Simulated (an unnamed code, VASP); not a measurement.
**TePd: VASP beside the unnamed code**

Wanted: the spread between two codes on one cell, functional and k mesh. The cell comes out of the VASP series on this material, whose earlier steps may have relaxed, scaled or displaced it; both programs get it as it stands.

Main program and level: unnamed code; plane waves, with VASP 6.6.1 beside it; relaxation of cell and atoms at PBE and relaxation of cell and atoms at PBEsol, spin-orbit coupling.

## 1. The structure

It takes space group P6_3/mmc (No. 194, hexagonal). Conventional cell: a = 4.212 Å, b = 4.212 Å, c = 5.729 Å, α = 90.00°, β = 90.00°, γ = 120.00°. Te has 6 Pd at 2.82 Å nearest. Pd has 6 Te at 2.82 Å and 2 Pd at 2.86 Å nearest. Farther neighbours and most contacts between anions are not listed.

Structure file:

```xyz
4
Lattice="4.2124 0.0000 0.0000 -2.1062 3.6481 0.0000 0.0000 0.0000 5.7293" Properties=species:S:1:pos:R:3 pbc="T T T"
Te    2.1062    1.2160    4.2970
Te    0.0000    2.4321    1.4323
Pd    0.0000    0.0000    2.8647
Pd    0.0000    0.0000    0.0000
```

## 2. VASP: relaxation of cell and atoms, PBE

The relaxed volume is the usual yardstick between codes: its relative difference is about their pressure difference at one cell divided by the bulk modulus.

Lines of VASP's logs that name or quote its potential files are left out.

File INCAR:

```
SYSTEM = TePd
PREC = Accurate
ENCUT = 450
EDIFF = 1E-06
NELM = 100
ISMEAR = 1
SIGMA = 0.15
LREAL = .FALSE.
ALGO = Normal
GGA = PE
NBANDS = 22
LORBIT = 11
LWAVE = .FALSE.
LCHARG = .FALSE.
KPAR = 4
IBRION = 2
NSW = 50
ISIF = 3
EDIFFG = -0.01
```

File POSCAR:

```
TePd
1.0
    4.2124404750      0.0000000000      0.0000000000
   -2.1062202375      3.6480804633      0.0000000000
    0.0000000000      0.0000000000      5.7293163900
Te Pd
2 2
Direct
    0.6666666667      0.3333333333      0.7500000000
    0.3333333333      0.6666666667      0.2500000000
    0.0000000000      0.0000000000      0.5000000000
    0.0000000000      0.0000000000      0.0000000000
```

File KPOINTS:

```
Automatic mesh
0
Gamma
10 10 6
0 0 0
```

Potentials, in the order of the species: Te and Pd (PBE family, release 64).

Launch:

```sh
$ mpirun -np 4 vasp_std
```

Numbers of over 12 decimals in the logs are rounded to 6 here.

What it wrote:

```text
[banner, memory and clock lines left out]
running    4 mpi-ranks, on    1 nodes
 distrk:  each k-point on    1 cores,    4 groups
 distr:  one band on    1 cores,    1 groups

 POSCAR found type information on POSCAR TePd
 POSCAR found :  2 types and       4 ions
 LDA part: xc-table for (Slater+PW92), standard interpolation
 POSCAR, INCAR and KPOINTS ok, starting setup
 FFT: planning ... GRIDC
 FFT: planning ... GRID_SOFT
 FFT: planning ... GRID
 WAVECAR not read
 entering main loop
       N       E                     dE             d eps       ncg     rms          rms(c)
DAV:   1     0.158218087033E+03    0.15822E+03   -0.12729E+04  2472   0.113E+03
DAV:   2    -0.114686051338E+02   -0.16969E+03   -0.15884E+03  2834   0.241E+02
DAV:   3    -0.182274207000E+02   -0.67588E+01   -0.65643E+01  2972   0.473E+01
DAV:   4    -0.183318080401E+02   -0.10439E+00   -0.10433E+00  2946   0.632E+00
DAV:   5    -0.183336464370E+02   -0.18384E-02   -0.18383E-02  2976   0.803E-01    0.138E+01
DAV:   6    -0.181862267687E+02    0.14742E+00   -0.29852E-01  2644   0.496E+00    0.819E+00
DAV:   7    -0.181605757247E+02    0.25651E-01   -0.17050E-01  2604   0.338E+00    0.159E+00
DAV:   8    -0.181387944723E+02    0.21781E-01   -0.97563E-02  2554   0.319E+00    0.995E-01
DAV:   9    -0.181390234707E+02   -0.22900E-03   -0.40631E-03  2912   0.357E-01    0.743E-01
DAV:  10    -0.181384631621E+02    0.56031E-03   -0.54994E-03  2644   0.607E-01    0.270E-01
DAV:  11    -0.181382593332E+02    0.20383E-03   -0.32793E-04  2890   0.195E-01    0.220E-01
DAV:  12    -0.181382485491E+02    0.10784E-04   -0.71915E-05  2722   0.480E-02    0.825E-02
DAV:  13    -0.181382431365E+02    0.54126E-05   -0.72315E-06  2884   0.188E-02    0.288E-02
DAV:  14    -0.181382397122E+02    0.34243E-05   -0.71192E-06  2662   0.243E-02    0.659E-03
DAV:  15    -0.181382395878E+02    0.12435E-06   -0.10371E-06  1376   0.653E-03
   1 F= -.18138240E+02 E0= -.18137376E+02  d E =-.181382E+02
 curvature:   0.00 expect dE= 0.000E+00 dE for cont linesearch  0.000E+00
 trial: gam= 0.00000 g(F)=  0.682E-48 g(S)=  0.780E-04 ort = 0.000E+00 (trialstep = 0.100E+01)
 search vector abs. value=  0.780E-04
 bond charge predicted
       N       E                     dE             d eps       ncg     rms          rms(c)
DAV:   1    -0.181391638163E+02   -0.92410E-03   -0.14553E-02  2524   0.105E+00    0.212E-01
DAV:   2    -0.181384589834E+02    0.70483E-03   -0.47516E-03  2578   0.706E-01    0.106E-01
DAV:   3    -0.181382605491E+02    0.19843E-03   -0.44715E-04  2572   0.230E-01    0.445E-02
DAV:   4    -0.181382400007E+02    0.20548E-04   -0.52258E-05  2626   0.330E-02    0.187E-02
DAV:   5    -0.181382324092E+02    0.75915E-05   -0.18334E-05  2784   0.278E-02    0.163E-02
DAV:   6    -0.181382316477E+02    0.76148E-06   -0.13686E-06  1550   0.106E-02
   2 F= -.18138232E+02 E0= -.18137379E+02  d E =0.794016E-05
 trial-energy change:    0.000008  1 .order   -0.000007   -0.000078    0.000063
 step:   0.3970(harm=  0.5512)  dis= 0.00000  next Energy=   -18.138254 (dE=-0.145E-04)
 reached required accuracy - stopping structural energy minimisation
```

Hardware: 4 MPI ranks of AMD EPYC 7R43 (Zen 3), shared host.

From OUTCAR (step 2):

```text
ion  position               nearest neighbor table
   1  0.667  0.333  0.750-   3 2.82   4 2.82   3 2.82   4 2.82   3 2.82   4 2.82
   2  0.333  0.667  0.250-   3 2.82   4 2.82   3 2.82   4 2.82   3 2.82   4 2.82
   3  0.000  0.000  0.500-   1 2.82   2 2.82   1 2.82   2 2.82   1 2.82   2 2.82   4 2.86   4 2.86

  LATTYP: Found a hexagonal cell.
 ALAT       =     4.2124404750
 C/A-ratio  =     1.3600943263

 Subroutine GETGRP returns: Found 24 space group operations
 (whereof 12 operations were pure point group operations)

The static configuration has the point symmetry D_3d.
 The point group associated with its full space group is D_6h.

 Found     56 irreducible k-points:

   k-points           NKPTS =     56   k-points in BZ     NKDIM =     56   number of bands    NBANDS=     22

   dimension x,y,z NGX =    30 NGY =   30 NGZ =   40
   dimension x,y,z NGXF=    60 NGYF=   60 NGZF=   80

   ENCUT  =  450.0 eV  33.07 Ry    5.75 a.u.   7.29  7.29  9.91*2*pi/ulx,y,z

   NELECT =      32.0000    total number of electrons

 k-points in reciprocal lattice and weights: Automatic mesh
   0.00000000  0.00000000  0.00000000       0.002
   0.10000000 -0.00000000  0.00000000       0.010
   0.20000000 -0.00000000  0.00000000       0.010
   0.30000000 -0.00000000  0.00000000       0.010
   0.40000000 -0.00000000  0.00000000       0.010
   0.50000000 -0.00000000  0.00000000       0.005
   0.10000000  0.10000000  0.00000000       0.010
   0.20000000  0.10000000  0.00000000       0.020
   0.30000000  0.10000000  0.00000000       0.020
[...]
0.40000000  0.20000000  0.50000000       0.010
   0.30000000  0.30000000  0.50000000       0.010

 average (electrostatic) potential at core
       1 -86.6428       2 -86.6428       3 -72.1152       4 -72.1152

 E-fermi :   8.5580

 k-point     1 :       0.0000    0.0000    0.0000
  band No.  band energies     occupation
    ...
     11       6.5678      2.00000
     12       6.5678      2.00000
     13       7.5405      2.00000
     14       7.5405      2.00000
     15       8.3511      2.06500
     16       9.0396     -0.00005
     17      10.2587     -0.00000
     18      10.2587     -0.00000
     19      11.0309     -0.00000
     20      11.6525      0.00000
    ...

 k-point     2 :       0.1000   -0.0000    0.0000
  band No.  band energies     occupation
    ...
     11       6.5487      2.00000
     12       6.5678      2.00000
     13       7.0481      2.00000
     14       7.4555      2.00000
     15       8.2956      2.03289
     16       9.1837     -0.00000
     17       9.6302     -0.00000
     18      10.2072     -0.00000
     19      11.7255      0.00000
     20      12.3044      0.00000
    ...

 k-point     3 :       0.2000   -0.0000    0.0000
  band No.  band energies     occupation
    ...
     11       6.3782      2.00000
     12       6.5111      2.00000
     13       6.5687      2.00000
     14       7.1489      2.00000
     15       8.0979      2.00013
     16       8.7681     -0.06349
     17       9.4318     -0.00000
     18      10.2298     -0.00000
     19      12.2762      0.00000
     20      13.2832      0.00000
    ...

  Total       -0.0387594     -0.0387594     -0.0360297      0.0000000      0.0000000      0.0000000
  in kB       -0.7041387     -0.7041387     -0.6545483      0.0000000      0.0000000      0.0000000
  external PRESSURE =      -0.6876086 kB  Pullay stress =       0.0000000 kB

  energy-cutoff  :      450.00
  volume of cell :       88.19
      direct lattice vectors                 reciprocal lattice vectors
     4.214746187 -0.000000000  0.000000000     0.237262211  0.136983401  0.000000000
    -2.107373094  3.650077269 -0.000000000     0.000000000  0.273966803  0.000000000
     0.000000000 -0.000000000  5.732663075     0.000000000  0.000000000  0.174438998

 POSITION                                       TOTAL-FORCE (eV/Angst)
 -----------------------------------------------------------------------------------
      2.10737      1.21669      4.29950         0.000000     -0.000000      0.000000
     -0.00000      2.43338      1.43317        -0.000000      0.000000      0.000000
      0.00000     -0.00000      2.86633         0.000000      0.000000      0.000000
      0.00000      0.00000     -0.00000         0.000000      0.000000      0.000000
 -----------------------------------------------------------------------------------
    total drift:                               -0.000000      0.000000     -0.000000

  FREE ENERGIE OF THE ION-ELECTRON SYSTEM (eV)
  ---------------------------------------------------
  free  energy   TOTEN  =       -18.1382316477 eV

  energy  without entropy=      -18.1356729621  energy(sigma->0) =      -18.13737875

 reached required accuracy - stopping structural energy minimisation

 total charge
# of ion       s       p       d       tot
------------------------------------------
    1        1.401   1.815   0.069   3.285
    2        1.401   1.815   0.069   3.285
    3        0.410   0.426   8.592   9.427
    4        0.410   0.426   8.592   9.427
--------------------------------------------------
tot          3.622   4.481  17.322  25.424

[... 3 further parts left out ...]
```

## 3. The unnamed code: relaxation of cell and atoms, PBE

The unnamed code runs on its default PAW (the set named soft_2) files.

The same cell, functional, mesh and smearing now go to the unnamed code, which takes its cutoff from its data sets.

File input.yaml:

```yaml
crystal:
  lattice:
    - [4.212440475, 0.0, 0.0]
    - [-2.1062202375, 3.6480804633, 0.0]
    - [0.0, 0.0, 5.72931639]
  atoms:
    - { symbol: Te, position: [0.6666666667, 0.3333333333, 0.75] }
    - { symbol: Te, position: [0.3333333333, 0.6666666667, 0.25] }
    - { symbol: Pd, position: [0.0, 0.0, 0.5] }
    - { symbol: Pd, position: [0.0, 0.0, 0.0] }
hamiltonian:
  xc: pbe
  pseudopotentials: { kind: paw }
kpoints:
  mp_grid: { grid: [10, 10, 6] }
scf:
  occupations: { method: methfessel_paxton, width: 0.15 }
relax:
  f_tol: 0.01
  max_steps: 60
  cell: { stress_tol: 0.05 }
output:
  forces: true
  stress: true
  write_density: true
  write_potential: true
  elf: true
  volumetric_format: npy
```

Launch:

```sh
$ dft run input.yaml --threads 4 --pin off --max-ram 9216MiB --backend cpu --events-out ev --progress --plain --runs-dir out
```

What it wrote:

```text
Engine: dft, aarch64-unknown-linux-gnu
Pseudopotentials: kind: paw
Pseudopotential: Te, paw, valence charge 16, recommended cutoff 420 eV (normal), Te.paw
Pseudopotential: Pd, paw, valence charge 18, recommended cutoff 420 eV (normal), Pd.paw
Functional definition: PBE
  parameter kappa = 0.804
  parameter beta = 0.066725
  exchange = pbe_x(kappa = kappa, mu = beta*pi^2/3)
  correlation = pbe_c(beta = beta)
Crystal: 4 atoms, lattice volume = 88.044 Å³
Basis set: ecut = 420 eV, 1693 PW (Γ), exchange–correlation on 60×60×80 points (8 copies of the dense FFT grid, shifted against one another)
Bands: 41, of which v1, the nominal top of the filled ones, is band 34 counted from 1 (33 counted from 0)
Symmetry: 24 space group operations
Space group: P63/mmc (ITA 194), of the structure as read, at distance tolerance 4.4e-5 Å
k-points: 56 of 600
Non-local potential: Te, projectors of the file, l = 0: 2, l = 1: 2, l = 2: 2, l = 3: 2
Non-local potential: Pd, projectors of the file, l = 0: 2, l = 1: 2, l = 2: 2, l = 3: 1
PAW form: soft (Blöchl's): semilocal exchange-correlation on the pseudo side does not see the compensation charge
PAW one-centre angular grid: Te, 590 points (default); XC on 64 Gauss nodes
PAW one-centre angular grid: Pd, 590 points (default); XC on 64 Gauss nodes
Initial density: superposition of atomic densities (neutral atoms: chi_scale 0, normalization atom), corrected by the library's trained network
Initial wavefunctions: pseudopotential atomic-orbital guess
Functional: x = pbe(κ = 0.804, μ = 0.219515), c = pbe(β = 0.066725)
SCF iter   1: F=—  HF=-27907.014336 eV  |F-HF|=—  |Δ(HF+E_count)|=         —  Δρ=2.48e-3  dr2=3.60e-3  ethr=1.77e-3  ⟨swp⟩=7.1  Hψ=9351  notcnv=0
preconditioner: auto → LDOS  [insulator: Δε(μ)=0.118 eV  Ē_g=8.442 eV  σ=0.150 eV  W_gap=0.57  n_scr=22 (ndim 8)  ℏωp=22.4 eV  f_vac=0.024  D(μ)=2.61/eV (n_scr^D=22)  ε∞_Penn≈8.0  β→1.0]
SCF iter   2: F=—  HF=-27907.014950 eV  |F-HF|=—  |Δ(HF+E_count)|=   6.14e-4  S|Δr|=    0.00e0  Δρ=7.52e-4  dr2=3.19e-4  ethr=5.29e-6  ⟨swp⟩=2.3  Hψ=4569  notcnv=0
SCF iter   3: F=—  HF=-27907.014919 eV  |F-HF|=—  |Δ(HF+E_count)|=   3.08e-5  S|Δr|=    0.00e0  Δρ=3.15e-4  dr2=7.74e-5  ethr=4.69e-7  ⟨swp⟩=2.0  Hψ=4103  notcnv=0
SCF iter   4: F=—  HF=-27907.014896 eV  |F-HF|=—  |Δ(HF+E_count)|=   2.28e-5  S|Δr|=    0.00e0  Δρ=5.91e-5  dr2=3.03e-6  ethr=1.14e-7  ⟨swp⟩=2.0  Hψ=2925  notcnv=0
SCF iter   5: F=-27907.014896 eV  HF=-27907.014896 eV  |F-HF|=1.17e-8  |Δ(HF+E_count)|=   3.87e-7  S|Δr|=    0.00e0  Δρ=8.55e-6  dr2=5.67e-8  ethr=1.47e-10  ⟨swp⟩=7.5  Hψ=15102  notcnv=0
SCF 1 converged in 5 iterations: F = -27907.014896 eV  dr2 = 5.67e-8
  greatest PAW one-centre occupation: 0.999 electrons in one spin orbital (limit 2), on the Pd atom at site 2 (counted from 0), in its partial waves of l = 0
relax step   1: F+E_penalty+E_count = -27907.01489602 eV  Δ(F+E_penalty+E_count) = +0.000e0 eV  max|allowed force component| = 3.975e-18 eV/Å  Δτ_max = 0.0000 Å  P = +0.224 GPa  Ω = 88.044 Å³  (5 SCF iters, dr2 threshold 1.00e-7 eV, accepted)
[...]
relax step   2: F+E_penalty+E_count = -27907.01455236 eV  Δ(F+E_penalty+E_count) = +3.437e-4 eV  max|allowed force component| = 4.626e-18 eV/Å  Δτ_max = 0.0000 Å  P = -0.341 GPa  Ω = 88.555 Å³  energy of the carried Pulay correction = -1.516e-4 eV  (5 SCF iters, dr2 threshold 1.26e-7 eV, rejected (line search))
[...]
relax step   3: F+E_penalty+E_count = -27907.01497554 eV  Δ(F+E_penalty+E_count) = -7.952e-5 eV  max|allowed force component| = 9.902e-18 eV/Å  Δτ_max = 0.0000 Å  P = -0.002 GPa  Ω = 88.246 Å³  energy of the carried Pulay correction = -6.000e-5 eV  (7 SCF iters, accepted)
[...]
relax step   4: F+E_penalty+E_count = -27907.01502334 eV  Δ(F+E_penalty+E_count) = -4.781e-5 eV  max|allowed force component| = 9.324e-18 eV/Å  Δτ_max = 0.0000 Å  P = -0.002 GPa  Ω = 88.246 Å³  stress off target by 2.51e-3 GPa  SCF on the basis re-selected at this cell (its energy is not comparable with the rows above)  (4 SCF iters)
basis re-selected at this cell: Δ(F+E_penalty+E_count) = -4.781e-5 eV, ΔP = -0.001 GPa vs the last step (what re-selecting the basis moved, of the pressure what is left beyond the Pulay correction that the steps carried, after the strain that the cell walked since its last selection, with what the two solves' SCF thresholds leave and, on support functions, any second-order correction that the steps lacked; it is no m [...]
SCF converged after 4 iterations
Stability not checked: this state was not tested for a lower state beside it, because cold or Methfessel-Paxton smearing, or corrected tetrahedra, fill the levels in a way that the test cannot read (fill_not_monotonic; see scf.lower_state_search)
Free energy (F): -27907.015023 eV
Harris-Foulkes:  -27907.015023 eV  (|F-HF|=0.00e0)
Internal energy: -27907.012443 eV  (E = F + TS)
E sigma→0 (E₀):  -27907.014378 eV
Entropy (-TS):   -0.002580 eV (-0.645 meV/atom)
Fermi energy:    14.073039 eV
--- Per-component energies (eV) ---
  E_band       = -867.527744
  E_kinetic    = 1390.557712
  E_local      = -6710.385846  (includes V_loc(G=0)·N_el)
  E_nonlocal   = -184.624294
  E_hartree    = 3345.313223
  E_xc         = -586.182228
  E_vxc        = -631.956464  (∫ρ·V_xc dr)
  E_paw        = -16827.209865  (= ΣΔE_a)
  E_vpaw       = -1421.745289  (= ΣTr[D̂ρ^β])
  E_aug_tail   = 0.000061  (compensation charges beyond the density's cutoff)
  E_ewald      = -8334.481206
  E_smearing   = -0.002580  (= −TS)
  E_closure    = 0.000000  (closes the sum)
  Σ components = -27907.015023   (vs F -27907.015023, Δ=0.00e0)
--- Forces (eV/Å), atoms counted from 1 ---
  atom   1  Te     0.00000000     0.00000000     0.00000000
  atom   2  Te     0.00000000    -0.00000000    -0.00000000
  atom   3  Pd     0.00000000    -0.00000000     0.00000000
  atom   4  Pd     0.00000000    -0.00000000    -0.00000000
  max |Σ_I F_I| component: 1.73e-18 eV/Å
--- Stress (GPa, compression-positive) ---
       -0.002514      -0.000000       0.000000
       -0.000000      -0.002514      -0.000000
        0.000000      -0.000000      -0.001582
  P = ⅓ Tr σ = -0.0022 GPa (-0.022 kbar)
--- Band table (eV; the first three rows and the last of 56) ---
  k-point 0: bands = [... 30 lower, 13.0539, 13.0539, 13.8603, 14.5526, 15.7750, 15.7750, 16.5537, 17.1612, ... 3 higher]
  k-point 1: bands = [... 30 lower, 13.4840, 13.4840, 13.5037, 13.8935, 15.6861, 15.6861, 16.9108, 17.7290, ... 3 higher]
  k-point 2: bands = [... 30 lower, 12.7984, 12.8054, 14.2205, 14.2205, 15.4028, 15.4028, 17.7028, 18.5155, ... 3 higher]
  k-point 55: bands = [... 30 lower, 11.8561, 11.8561, 12.3282, 12.3282, 15.9929, 15.9929, 19.1080, 19.1080, ... 3 higher]
--- Relaxed structure (3 steps of the walk, 2 accepted, 1 SCFs on fresh bases) ---
  F+E_penalty+E_count = -27907.01502334 eV   max|allowed force component| = 9.324e-18 eV/Å   (the final SCF, on the basis selected at the relaxed cell)
  cell:  # Å, volume = 88.2462 Å³
    - [4.215549, 0, 0]
    - [-2.107775, 3.650773, 1.0487456133102366e-19]
    - [0, 1.647056717016677e-19, 5.733989]
  atoms:
    - { symbol: Te, position: [0.666667, 0.333333, 0.750000] }
    - { symbol: Te, position: [0.333333, 0.666667, 0.25] }
    - { symbol: Pd, position: [0, 0, 0.5] }
    - { symbol: Pd, position: [0, 0, 0] }
```

The job ended after 11 s (4 threads of Arm Neoverse V1, shared host; peak memory 0.51 GiB).

## 4. Comparison

Known differences besides the PAW data sets themselves: both relaxations stop at a tolerance, which leaves soft axes loose, and VASP keeps its plane-wave basis; the data sets hold 68 valence electrons in the unnamed code (default PAW (the set named soft_2) files) and 32 in VASP; the cutoff is 420 eV in the unnamed code and 450 eV in VASP; VASP leaves aspherical gradient terms in its spheres out (LASPH is not set), the unnamed code keeps them; the unnamed code adds a Pulay correction to the stress that steers its cell, VASP none. Total energies have different zeros and are not compared.

Compared:

```csv
quantity,unnamed code,VASP,difference
volume (Å³),88.25,88.19,+0.06 %
"edge a after relaxation, in the typed setting (Å)",4.215,4.215,+0.02 %
"edge c after relaxation, in the typed setting (Å)",5.734,5.733,+0.02 %
```

The walks stopped with 0.00 GPa left in the unnamed code and -0.07 GPa in VASP; each walk ends within a tolerance, so the volume difference is uncertain by about these residues over the bulk modulus, most in soft cells.

## 5. The unnamed code: relaxation of cell and atoms, PBEsol, spin-orbit coupling

The relaxed volume is the usual yardstick between codes: its relative difference is about their pressure difference at one cell divided by the bulk modulus. The cell compared in this pair holds 84.68 Å³, against 88.04 Å³ for the pair before.

File input.yaml:

```yaml
crystal:
  lattice:
    - [4.1521, 0.0, 0.0]
    - [-2.07605, 3.5958240791, 0.0]
    - [0.0, 0.0, 5.6719]
  atoms:
    - { symbol: Te, position: [0.6666666667, 0.3333333333, 0.75] }
    - { symbol: Te, position: [0.3333333333, 0.6666666667, 0.25] }
    - { symbol: Pd, position: [0.0, 0.0, 0.5] }
    - { symbol: Pd, position: [0.0, 0.0, 0.0] }
hamiltonian:
  xc: pbesol
  pseudopotentials: { kind: paw_fr }
magnetization:
  noncollinear: true
  spin_orbit: true
kpoints:
  mp_grid: { grid: [8, 8, 6] }
scf:
  occupations: { method: methfessel_paxton, width: 0.15 }
relax:
  f_tol: 0.01
  max_steps: 60
  cell: { stress_tol: 0.05 }
output:
  forces: true
  stress: true
```

What it wrote:

```text
[...]
non-collinear run that drives no moment, with spin-orbit: no starting moment large enough to seed its density (crystal.atoms[].spin), no starting occupations that ask for one, no magnetisation constraint and no magnetic field, so the semilocal B_xc is pinned to zero
Crystal: 4 atoms, lattice volume = 84.683 Å³
[...]
--- Relaxed structure (4 steps of the walk, 3 accepted, 1 SCFs on fresh bases) ---
[...]
cell:  # Å, volume = 84.1541 Å³
    - [4.156943, 0, 0]
    - [-2.078472, 3.600018, 0]
    - [0, 0, 5.623371]
  atoms:
    - { symbol: Te, position: [0.666667, 0.333333, 0.75] }
    - { symbol: Te, position: [0.333333, 0.666667, 0.25] }
    - { symbol: Pd, position: [0, 0, 0.5] }
    - { symbol: Pd, position: [0, 0, 0] }
[key lines of the parts left out:]
SCF converged after 6 iterations
Magnetization: |M| = 0.0000 μB,  M = (+0.0000, +0.0000, +0.0000) μB
Free energy (F): -27627.182895 eV
Fermi energy:    14.981121 eV
P = ⅓ Tr σ = 0.0175 GPa (0.175 kbar)
```

Elapsed: 55 s, on 4 threads; peak memory 0.98 GiB; 3.6 min of CPU time.

[end of part 1 of 2]

[Lines on the potential files, build, host, timing and source positions are cut from VASP's logs without a mark.]

[Logs are printed without paths, hosts, clocks, repeated set-up lines and the standing remarks that a program may print on its own settings, such as how far it seeks lower states.]

[Hosts, paths, dates, database ids (printed as entryN), source tags and the programs' standing remarks are cut or masked in the printed files.]
